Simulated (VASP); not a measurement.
## BaAs2Ru2: the relaxed cell at several levels of theory

Aim: relax BaAs2Ru2 at several levels of theory and compare the cells. The starting structure is a computed structure from the Materials Project. The first relaxation on each setting starts from this cell expanded by 3 % in volume.

Calculated with VASP 6.6.1; Kohn-Sham DFT with plane waves and PAW; PBEsol, LDA, PBE, PBEsol + D3(BJ), r2SCAN, r2SCAN + rVV10, vdW-DF-cx and PBE + D3(BJ).

## 1. The starting structure

The structure is tetragonal, space group I4/mmm (No. 139). Conventional cell: a = 4.171 Å, b = 4.171 Å, c = 12.425 Å, α = 90.00°, β = 90.00°, γ = 90.00°. Nearest to Ba lie 8 As at 3.50 Å and 8 Ru at 3.74 Å. Ru has 4 As at 2.42 Å and 4 Ru at 2.95 Å and 4 Ba at 3.74 Å nearest. As has 4 Ru at 2.42 Å and 4 Ba at 3.50 Å nearest. Farther neighbours are not listed.

As a file:

```cif
data_structure
_symmetry_space_group_name_H-M 'P 1'
_symmetry_Int_Tables_number 1
_cell_length_a 4.1712
_cell_length_b 4.1712
_cell_length_c 6.8771
_cell_angle_alpha 107.654
_cell_angle_beta 107.654
_cell_angle_gamma 90.000
_cell_volume 108.09
loop_
_atom_site_label
_atom_site_type_symbol
_atom_site_fract_x
_atom_site_fract_y
_atom_site_fract_z
_atom_site_occupancy
Ba1 Ba 0.00000 0.00000 0.00000 1
Ru2 Ru 0.25000 0.75000 0.50000 1
Ru3 Ru 0.75000 0.25000 0.50000 1
As4 As 0.65137 0.65137 0.30273 1
As5 As 0.34863 0.34863 0.69727 1
```

## 2. Relaxation with PBEsol

PBEsol restores the gradient expansion of exchange and is tuned for the cells of solids. This run starts from the cell of an earlier relaxation, which isn't shown; the restart sets up the plane waves anew.

INCAR

```
SYSTEM = BaAs2Ru2
PREC = Accurate
ENCUT = 450
EDIFF = 1E-06
NELM = 100
ISMEAR = 1
SIGMA = 0.15
LREAL = .FALSE.
ALGO = Normal
GGA = PS
NBANDS = 30
LASPH = .TRUE.
LORBIT = 11
LWAVE = .FALSE.
LCHARG = .FALSE.
KPAR = 8
IBRION = 2
NSW = 50
ISIF = 3
EDIFFG = -0.006
```

POSCAR

```
BaAs2Ru2
1.0
   -4.1490182394      0.0000000000      0.0000000000
    0.0000000000      4.1490182394      0.0000000000
    2.0745091197     -2.0745091197     -6.0621932097
Ba Ru As
1 2 2
Direct
    0.0000000000      0.0000000000      0.0000000000
    0.2500000000      0.7500000000      0.5000000000
    0.7500000000      0.2500000000      0.5000000000
    0.6486403847      0.6486403847      0.2972807694
    0.3513596153      0.3513596153      0.7027192306
```

KPOINTS

```
Automatic mesh
0
Gamma
8 8 8
0 0 0
```

The projector-augmented-wave data sets are Ba_sv, Ru_pv and As (PBE family, release 64).

Launch:

```bash
mpirun -np 8 vasp_std
```

The program printed:

```text
[banner, memory and clock lines left out]
running    8 mpi-ranks, on    1 nodes
 distrk:  each k-point on    1 cores,    8 groups
 distr:  one band on    1 cores,    1 groups

 POSCAR found type information on POSCAR BaRuAs
 POSCAR found :  3 types and       5 ions
|                                                                             |
|           W    W    AA    RRRRR   N    N  II  N    N   GGGG   !!!           |
|           W    W   A  A   R    R  NN   N  II  NN   N  G    G  !!!           |
|           W    W  A    A  R    R  N N  N  II  N N  N  G       !!!           |
|           W WW W  AAAAAA  RRRRR   N  N N  II  N  N N  G  GGG   !            |
|           WW  WW  A    A  R   R   N   NN  II  N   NN  G    G                |
|           W    W  A    A  R    R  N    N  II  N    N   GGGG   !!!           |
|                                                                             |
|     For optimal performance we recommend to set                             |
|       NCORE = 2 up to number-of-cores-per-socket                            |
|     NCORE specifies how many cores store one orbital (NPAR=cpu/NCORE).      |
|     This setting can greatly improve the performance of VASP for DFT.       |
|     The default, NCORE=1 might be grossly inefficient on modern             |
|     multi-core architectures or massively parallel machines. Do your        |
|     Unfortunately you need to use the default for GW and RPA                |
|     calculations (for HF NCORE is supported but not extensively tested      |
|     yet).                                                                   |
|                                                                             |

|                                                                             |
|               ----> ADVICE to this user running VASP <----                  |
|                                                                             |
|     You enforced a specific xc type in the INCAR file but a different       |
|     [... a line on the potential file left out ...]
|     I HOPE YOU KNOW WHAT YOU ARE DOING!                                     |
|                                                                             |

 LDA part: xc-table for (Slater+PW92), standard interpolation
 POSCAR, INCAR and KPOINTS ok, starting setup
 FFT: planning ... GRIDC
 FFT: planning ... GRID_SOFT
 FFT: planning ... GRID
 WAVECAR not read
 entering main loop
       N       E                     dE             d eps       ncg     rms          rms(c)
DAV:   1     0.384122166757E+03    0.38412E+03   -0.24153E+04  3868   0.137E+03
DAV:   2    -0.169722436795E+02   -0.40109E+03   -0.38387E+03  4106   0.370E+02
DAV:   3    -0.368153398290E+02   -0.19843E+02   -0.19232E+02  4638   0.748E+01
DAV:   4    -0.372597953649E+02   -0.44446E+00   -0.44316E+00  4668   0.960E+00
DAV:   5    -0.372708959904E+02   -0.11101E-01   -0.11098E-01  4734   0.138E+00    0.190E+01
DAV:   6    -0.365321116237E+02    0.73878E+00   -0.78032E+00  4038   0.185E+01    0.554E+00
DAV:   7    -0.361728317459E+02    0.35928E+00   -0.22675E+00  3990   0.106E+01    0.551E+00
DAV:   8    -0.360757715661E+02    0.97060E-01   -0.32916E-01  4142   0.391E+00    0.925E-01
DAV:   9    -0.360737344679E+02    0.20371E-02   -0.33681E-02  4506   0.955E-01    0.221E-01
DAV:  10    -0.360733179192E+02    0.41655E-03   -0.37053E-03  4140   0.414E-01    0.547E-02
DAV:  11    -0.360733358255E+02   -0.17906E-04   -0.20692E-04  4320   0.840E-02    0.282E-02
DAV:  12    -0.360733437241E+02   -0.78986E-05   -0.38830E-05  4238   0.338E-02    0.170E-02
DAV:  13    -0.360733408869E+02    0.28371E-05   -0.98521E-06  3670   0.217E-02    0.273E-03
DAV:  14    -0.360733407354E+02    0.15154E-06   -0.13853E-06  2822   0.567E-03
   1 F= -.36073341E+02 E0= -.36072923E+02  d E =-.360733E+02
 curvature:   0.00 expect dE= 0.000E+00 dE for cont linesearch  0.000E+00
 trial: gam= 0.00000 g(F)=  0.321E-05 g(S)=  0.238E-05 ort = 0.000E+00 (trialstep = 0.100E+01)
 search vector abs. value=  0.559E-05
 reached required accuracy - stopping structural energy minimisation
```

The job ended after 14 s (8 MPI ranks of Intel Xeon 6975P-C (Granite Rapids), shared host; peak memory 2.5 GiB).

The logs omit lines about the potential files and the build; timing stands in the text.

Parts of OUTCAR (step 2):

```text
ion  position               nearest neighbor table
   1  0.000  0.000  0.000-   4 3.44   5 3.44   4 3.44   4 3.44   5 3.44   5 3.44   4 3.44   5 3.44
                             3 3.67   2 3.67   3 3.67   2 3.67   3 3.67   3 3.67   2 3.67   2 3.67
   2  0.250  0.750  0.500-   5 2.41   4 2.41   5 2.41   4 2.41   3 2.93   3 2.93   3 2.93   3 2.93
                             1 3.67   1 3.67   1 3.67   1 3.67
   3  0.750  0.250  0.500-   5 2.41   4 2.41   5 2.41   4 2.41   2 2.93   2 2.93   2 2.93   2 2.93
                             1 3.67   1 3.67   1 3.67   1 3.67
   4  0.649  0.649  0.297-   2 2.41   3 2.41   2 2.41   3 2.41   1 3.44   1 3.44   1 3.44   1 3.44

  LATTYP: Found a body centered tetragonal cell.
 ALAT       =     4.1490182394
 C/A-ratio  =     2.9222302048

 Subroutine GETGRP returns: Found 16 space group operations
 (whereof 16 operations were pure point group operations)

The static configuration has the point symmetry D_4h.

 Found     59 irreducible k-points:

   k-points           NKPTS =     59   k-points in BZ     NKDIM =     59   number of bands    NBANDS=     30

   dimension x,y,z NGX =    30 NGY =   30 NGZ =   48
   dimension x,y,z NGXF=    60 NGYF=   60 NGZF=   96

   ENCUT  =  450.0 eV  33.07 Ry    5.75 a.u.   7.18  7.18 11.65*2*pi/ulx,y,z

   NELECT =      48.0000    total number of electrons

 k-points in reciprocal lattice and weights: Automatic mesh
   0.00000000  0.00000000  0.00000000       0.002
   0.12500000  0.00000000  0.00000000       0.016
   0.25000000  0.00000000  0.00000000       0.016
   0.37500000  0.00000000  0.00000000       0.016
   0.50000000  0.00000000  0.00000000       0.008
   0.12500000  0.12500000  0.00000000       0.016
   0.25000000  0.12500000  0.00000000       0.031
   0.37500000  0.12500000  0.00000000       0.031
   0.50000000  0.12500000  0.00000000       0.031
[...]
0.12500000  0.12500000  0.37500000       0.008
   0.00000000  0.00000000  0.50000000       0.002

 average (electrostatic) potential at core
       1 -33.2426       2 -72.4711       3 -72.4711       4 -47.8142       5 -47.8142

 E-fermi :   6.6283

 k-point     1 :       0.0000    0.0000    0.0000
  band No.  band energies     occupation
    ...
     20       5.4912      2.00000
     21       5.6090      2.00000
     22       6.4395      2.07057
     23       6.5034      1.99579
     24       6.5034      1.99579
     25       6.9729     -0.00546
     26       7.8508     -0.00000
     27       9.0410     -0.00000
     28       9.8250      0.00000
     29       9.8250      0.00000
    ...

 k-point     2 :       0.1250    0.0000    0.0000
  band No.  band energies     occupation
    ...
     20       5.3965      2.00000
     21       5.6660      2.00000
     22       6.2429      2.00169
     23       6.3389      2.01994
     24       6.3389      2.01995
     25       7.0749     -0.00021
     26       7.8980     -0.00000
     27       9.0356     -0.00000
     28       9.3370     -0.00000
     29       9.9734      0.00000
    ...

 k-point     3 :       0.2500    0.0000    0.0000
  band No.  band energies     occupation
    ...
     20       5.1959      2.00000
     21       5.6676      2.00000
     22       5.7573      2.00000
     23       5.8746      2.00000
     24       6.0251      2.00000
     25       7.1000     -0.00008
     26       8.0531     -0.00000
     27       8.7752     -0.00000
     28       9.4638     -0.00000
     29       9.9314      0.00000
    ...

  Total       -0.0075684     -0.0075684     -0.0114984      0.0000000     -0.0000000     -0.0000000
  in kB       -0.1161972     -0.1161972     -0.1765330      0.0000000     -0.0000000     -0.0000000
  external PRESSURE =      -0.1363091 kB  Pullay stress =       0.0000000 kB

  energy-cutoff  :      450.00
  volume of cell :      104.36
      direct lattice vectors                 reciprocal lattice vectors
    -4.149018239  0.000000000  0.000000000    -0.241020873  0.000000000 -0.082478401
     0.000000000  4.149018239  0.000000000     0.000000000  0.241020873 -0.082478401
     2.074509120 -2.074509120 -6.062193210     0.000000000  0.000000000 -0.164956801

 POSITION                                       TOTAL-FORCE (eV/Angst)
 -----------------------------------------------------------------------------------
      0.00000      0.00000      0.00000        -0.000000      0.000000      0.000000
      0.00000      2.07451     -3.03110         0.000000      0.000000      0.000000
     -2.07451      0.00000     -3.03110        -0.000000     -0.000000     -0.000000
     -2.07451      2.07451     -1.80217        -0.000000      0.000000      0.005767
      0.00000     -0.00000     -4.26002        -0.000000      0.000000     -0.005767
 -----------------------------------------------------------------------------------
    total drift:                                0.000000      0.000000     -0.000000

  FREE ENERGIE OF THE ION-ELECTRON SYSTEM (eV)
  ---------------------------------------------------
  free  energy   TOTEN  =       -36.0733407354 eV

  energy  without entropy=      -36.0720884497  energy(sigma->0) =      -36.07292331

 reached required accuracy - stopping structural energy minimisation

 total charge
# of ion       s       p       d       tot
------------------------------------------
    1        2.004   5.580   0.353   7.937
    2        0.318   6.242   6.205  12.764
    3        0.318   6.242   6.205  12.764
    4        1.210   1.557   0.103   2.870
    5        1.210   1.557   0.103   2.870
--------------------------------------------------
tot          5.058  21.179  12.968  39.205

[... 3 further parts left out ...]
```

The PAW data sets were made with PBE, which is usual practice but a small mismatch for other functionals. The run keeps the 16 symmetry operations of its start, so it cannot find a distortion of lower symmetry.

With PBEsol the relaxed cell holds 20.871 Å³ an atom, -3.45 % against the starting cell, with a = 4.149 Å and c = 12.124 Å.

## 3. Relaxation with LDA

LDA, the lowest rung, knows the local density alone. This run starts from the cell of an earlier relaxation, which isn't shown; the restart sets up the plane waves anew.

INCAR, as its differences from that of step 2:

```diff
@@ -9,3 +9,3 @@
 ALGO = Normal
-GGA = PS
+GGA = CA
 NBANDS = 30
```

POSCAR

```
BaAs2Ru2
1.0
   -4.1231055446      0.0000000000      0.0000000000
    0.0000000000      4.1231055446      0.0000000000
    2.0615527723     -2.0615527723     -6.0018815333
Ba Ru As
1 2 2
Direct
    0.0000000000      0.0000000000      0.0000000000
    0.2500000000      0.7500000000      0.5000000000
    0.7500000000      0.2500000000      0.5000000000
    0.6481888094      0.6481888094      0.2963776187
    0.3518111906      0.3518111906      0.7036223813
```

KPOINTS is that of step 2.

Potentials, in the order of the species: Ba_sv, Ru_pv and As (LDA family, release 64).

Launch:

```bash
mpirun -np 8 vasp_std
```

The program printed:

```text
[banner, memory and clock lines left out]
running    8 mpi-ranks, on    1 nodes
[...]
[... a notice as in an earlier step ...]

 LDA part: xc-table for (Slater(with rela. corr.)+CA(PZ))
 , standard interpolation
 POSCAR, INCAR and KPOINTS ok, starting setup
[...]
entering main loop
       N       E                     dE             d eps       ncg     rms          rms(c)
DAV:   1     0.385595312816E+03    0.38560E+03   -0.24301E+04  3892   0.137E+03
DAV:   2    -0.189727768107E+02   -0.40457E+03   -0.38732E+03  4104   0.374E+02
DAV:   3    -0.385320328529E+02   -0.19559E+02   -0.18992E+02  4748   0.750E+01
DAV:   4    -0.389733249441E+02   -0.44129E+00   -0.43996E+00  4684   0.964E+00
[...]
DAV:  12    -0.378865401852E+02   -0.21438E-05   -0.18615E-05  4266   0.230E-02    0.121E-02
DAV:  13    -0.378865391780E+02    0.10073E-05   -0.50485E-06  3572   0.148E-02    0.226E-03
DAV:  14    -0.378865392049E+02   -0.26914E-07   -0.33788E-07  2502   0.289E-03
   1 F= -.37886539E+02 E0= -.37886229E+02  d E =-.378865E+02
[... from here on, the cycles between the ionic steps are left out ...]
   2 F= -.37886539E+02 E0= -.37886232E+02  d E =0.532776E-06
   3 F= -.37886549E+02 E0= -.37886241E+02  d E =-.977958E-05
   4 F= -.37886556E+02 E0= -.37886247E+02  d E =-.692829E-05
 trial-energy change:   -0.000007  1 .order   -0.000009   -0.000010   -0.000007
 step:   2.8669(harm=  2.8669)  dis= 0.00141  next Energy=   -37.886565 (dE=-0.161E-04)
 reached required accuracy - stopping structural energy minimisation
```

The job ended after 27 s (8 MPI ranks; peak memory 2.4 GiB; 3.3 min of CPU time).

OUTCAR, selected parts (step 3):

```text
  Total       -0.0063197     -0.0063197     -0.0185156      0.0000000      0.0000000     -0.0000000
  in kB       -0.0993027     -0.0993027     -0.2909374      0.0000000      0.0000000     -0.0000000
  external PRESSURE =      -0.1631810 kB  Pullay stress =       0.0000000 kB

 POSITION                                       TOTAL-FORCE (eV/Angst)
 -----------------------------------------------------------------------------------
      2.06124     -2.06124     -5.99974        -0.000000      0.000000      0.000000
      0.00000      2.06124     -2.99987        -0.000000     -0.000000     -0.000000
     -2.06124      0.00000     -2.99987         0.000000      0.000000      0.000000
     -2.06124      2.06124     -1.77766        -0.000000      0.000000      0.004262
      0.00000     -0.00000     -4.22208         0.000000     -0.000000     -0.004262
 -----------------------------------------------------------------------------------
    total drift:                                0.000000      0.000000     -0.000000

  FREE ENERGIE OF THE ION-ELECTRON SYSTEM (eV)
  ---------------------------------------------------
  free  energy   TOTEN  =       -37.8865559127 eV

  energy  without entropy=      -37.8856286429  energy(sigma->0) =      -37.88624682

[... 2 parts as in an earlier step ...]

[... 2 further parts left out ...]
[key lines of the parts left out:]
E-fermi :   6.8800
```

With LDA the relaxed cell holds 20.393 Å³ an atom, -5.67 % against the starting cell, with a = 4.122 Å and c = 11.999 Å. That is -2.29 % from PBEsol.

## 4. Relaxation with PBE

PBE, the usual starting point, adds the gradient of the density. This run starts from the cell of an earlier relaxation, which isn't shown; the restart sets up the plane waves anew.

INCAR, as its differences from that of step 3:

```diff
@@ -9,3 +9,3 @@
 ALGO = Normal
-GGA = CA
+GGA = PE
 NBANDS = 30
```

POSCAR

```
BaAs2Ru2
1.0
   -4.1994539252      0.0000000000      0.0000000000
    0.0000000000      4.1994539252      0.0000000000
    2.0997269626     -2.0997269626     -6.1930349943
Ba Ru As
1 2 2
Direct
    0.0000000000      0.0000000000      0.0000000000
    0.2500000000      0.7500000000      0.5000000000
    0.7500000000      0.2500000000      0.5000000000
    0.6499988542      0.6499988542      0.2999977083
    0.3500011458      0.3500011458      0.7000022917
```

KPOINTS is that of step 3.

Potentials, in the order of the species: Ba_sv, Ru_pv and As (PBE family, release 64).

Launch:

```bash
mpirun -np 8 vasp_std
```

The program printed:

```text
[banner, memory and clock lines left out]
running    8 mpi-ranks, on    1 nodes
[...]
[... a notice as in an earlier step ...]

 LDA part: xc-table for (Slater+PW92), standard interpolation
 POSCAR, INCAR and KPOINTS ok, starting setup
[...]
entering main loop
       N       E                     dE             d eps       ncg     rms          rms(c)
DAV:   1     0.376020698637E+03    0.37602E+03   -0.24169E+04  3964   0.136E+03
DAV:   2    -0.142826951512E+02   -0.39030E+03   -0.37395E+03  4110   0.363E+02
DAV:   3    -0.335631362133E+02   -0.19280E+02   -0.18644E+02  4750   0.729E+01
DAV:   4    -0.340161836490E+02   -0.45305E+00   -0.45135E+00  4588   0.953E+00
[...]
DAV:  11    -0.330697911354E+02   -0.57837E-04   -0.21574E-04  4182   0.883E-02    0.328E-02
DAV:  12    -0.330698078058E+02   -0.16670E-04   -0.56767E-05  4516   0.368E-02    0.137E-02
DAV:  13    -0.330698068322E+02    0.97361E-06   -0.81577E-06  3770   0.179E-02
   1 F= -.33069807E+02 E0= -.33069095E+02  d E =-.330698E+02
[...]
reached required accuracy - stopping structural energy minimisation
```

Wall time 13 s (8 MPI ranks); peak memory 2.5 GiB; 97 s of CPU time.

OUTCAR, selected parts (step 4):

```text
  Total       -0.0180890     -0.0180890     -0.0159081      0.0000000      0.0000000      0.0000000
  in kB       -0.2653598     -0.2653598     -0.2333667      0.0000000      0.0000000      0.0000000
  external PRESSURE =      -0.2546955 kB  Pullay stress =       0.0000000 kB

 POSITION                                       TOTAL-FORCE (eV/Angst)
 -----------------------------------------------------------------------------------
      0.00000      0.00000      0.00000        -0.000000      0.000000      0.000000
      0.00000      2.09973     -3.09652        -0.000000     -0.000000      0.000000
     -2.09973      0.00000     -3.09652         0.000000      0.000000     -0.000000
     -2.09973      2.09973     -1.85790        -0.000000      0.000000      0.002297
      0.00000     -0.00000     -4.33514        -0.000000      0.000000     -0.002297
 -----------------------------------------------------------------------------------
    total drift:                                0.000000      0.000000     -0.000000

  FREE ENERGIE OF THE ION-ELECTRON SYSTEM (eV)
  ---------------------------------------------------
  free  energy   TOTEN  =       -33.0698068322 eV

  energy  without entropy=      -33.0676716073  energy(sigma->0) =      -33.06909509

[... 2 parts as in an earlier step ...]

[... 2 further parts left out ...]
[key lines of the parts left out:]
E-fermi :   6.3543
```

With PBE the relaxed cell holds 21.843 Å³ an atom, +1.04 % against the starting cell, with a = 4.199 Å and c = 12.386 Å. That is +4.66 % from PBEsol.

[end of part 1 of 3]

[Lines on the potential files, build, host, timing and source positions are cut from VASP's logs without a mark.]

[Logs are printed without paths, hosts, clocks, repeated set-up lines and the standing remarks that a program may print on its own settings, such as how far it seeks lower states.]

[Hosts, paths, dates, database ids (printed as entryN), source tags and the programs' standing remarks are cut or masked in the printed files.]
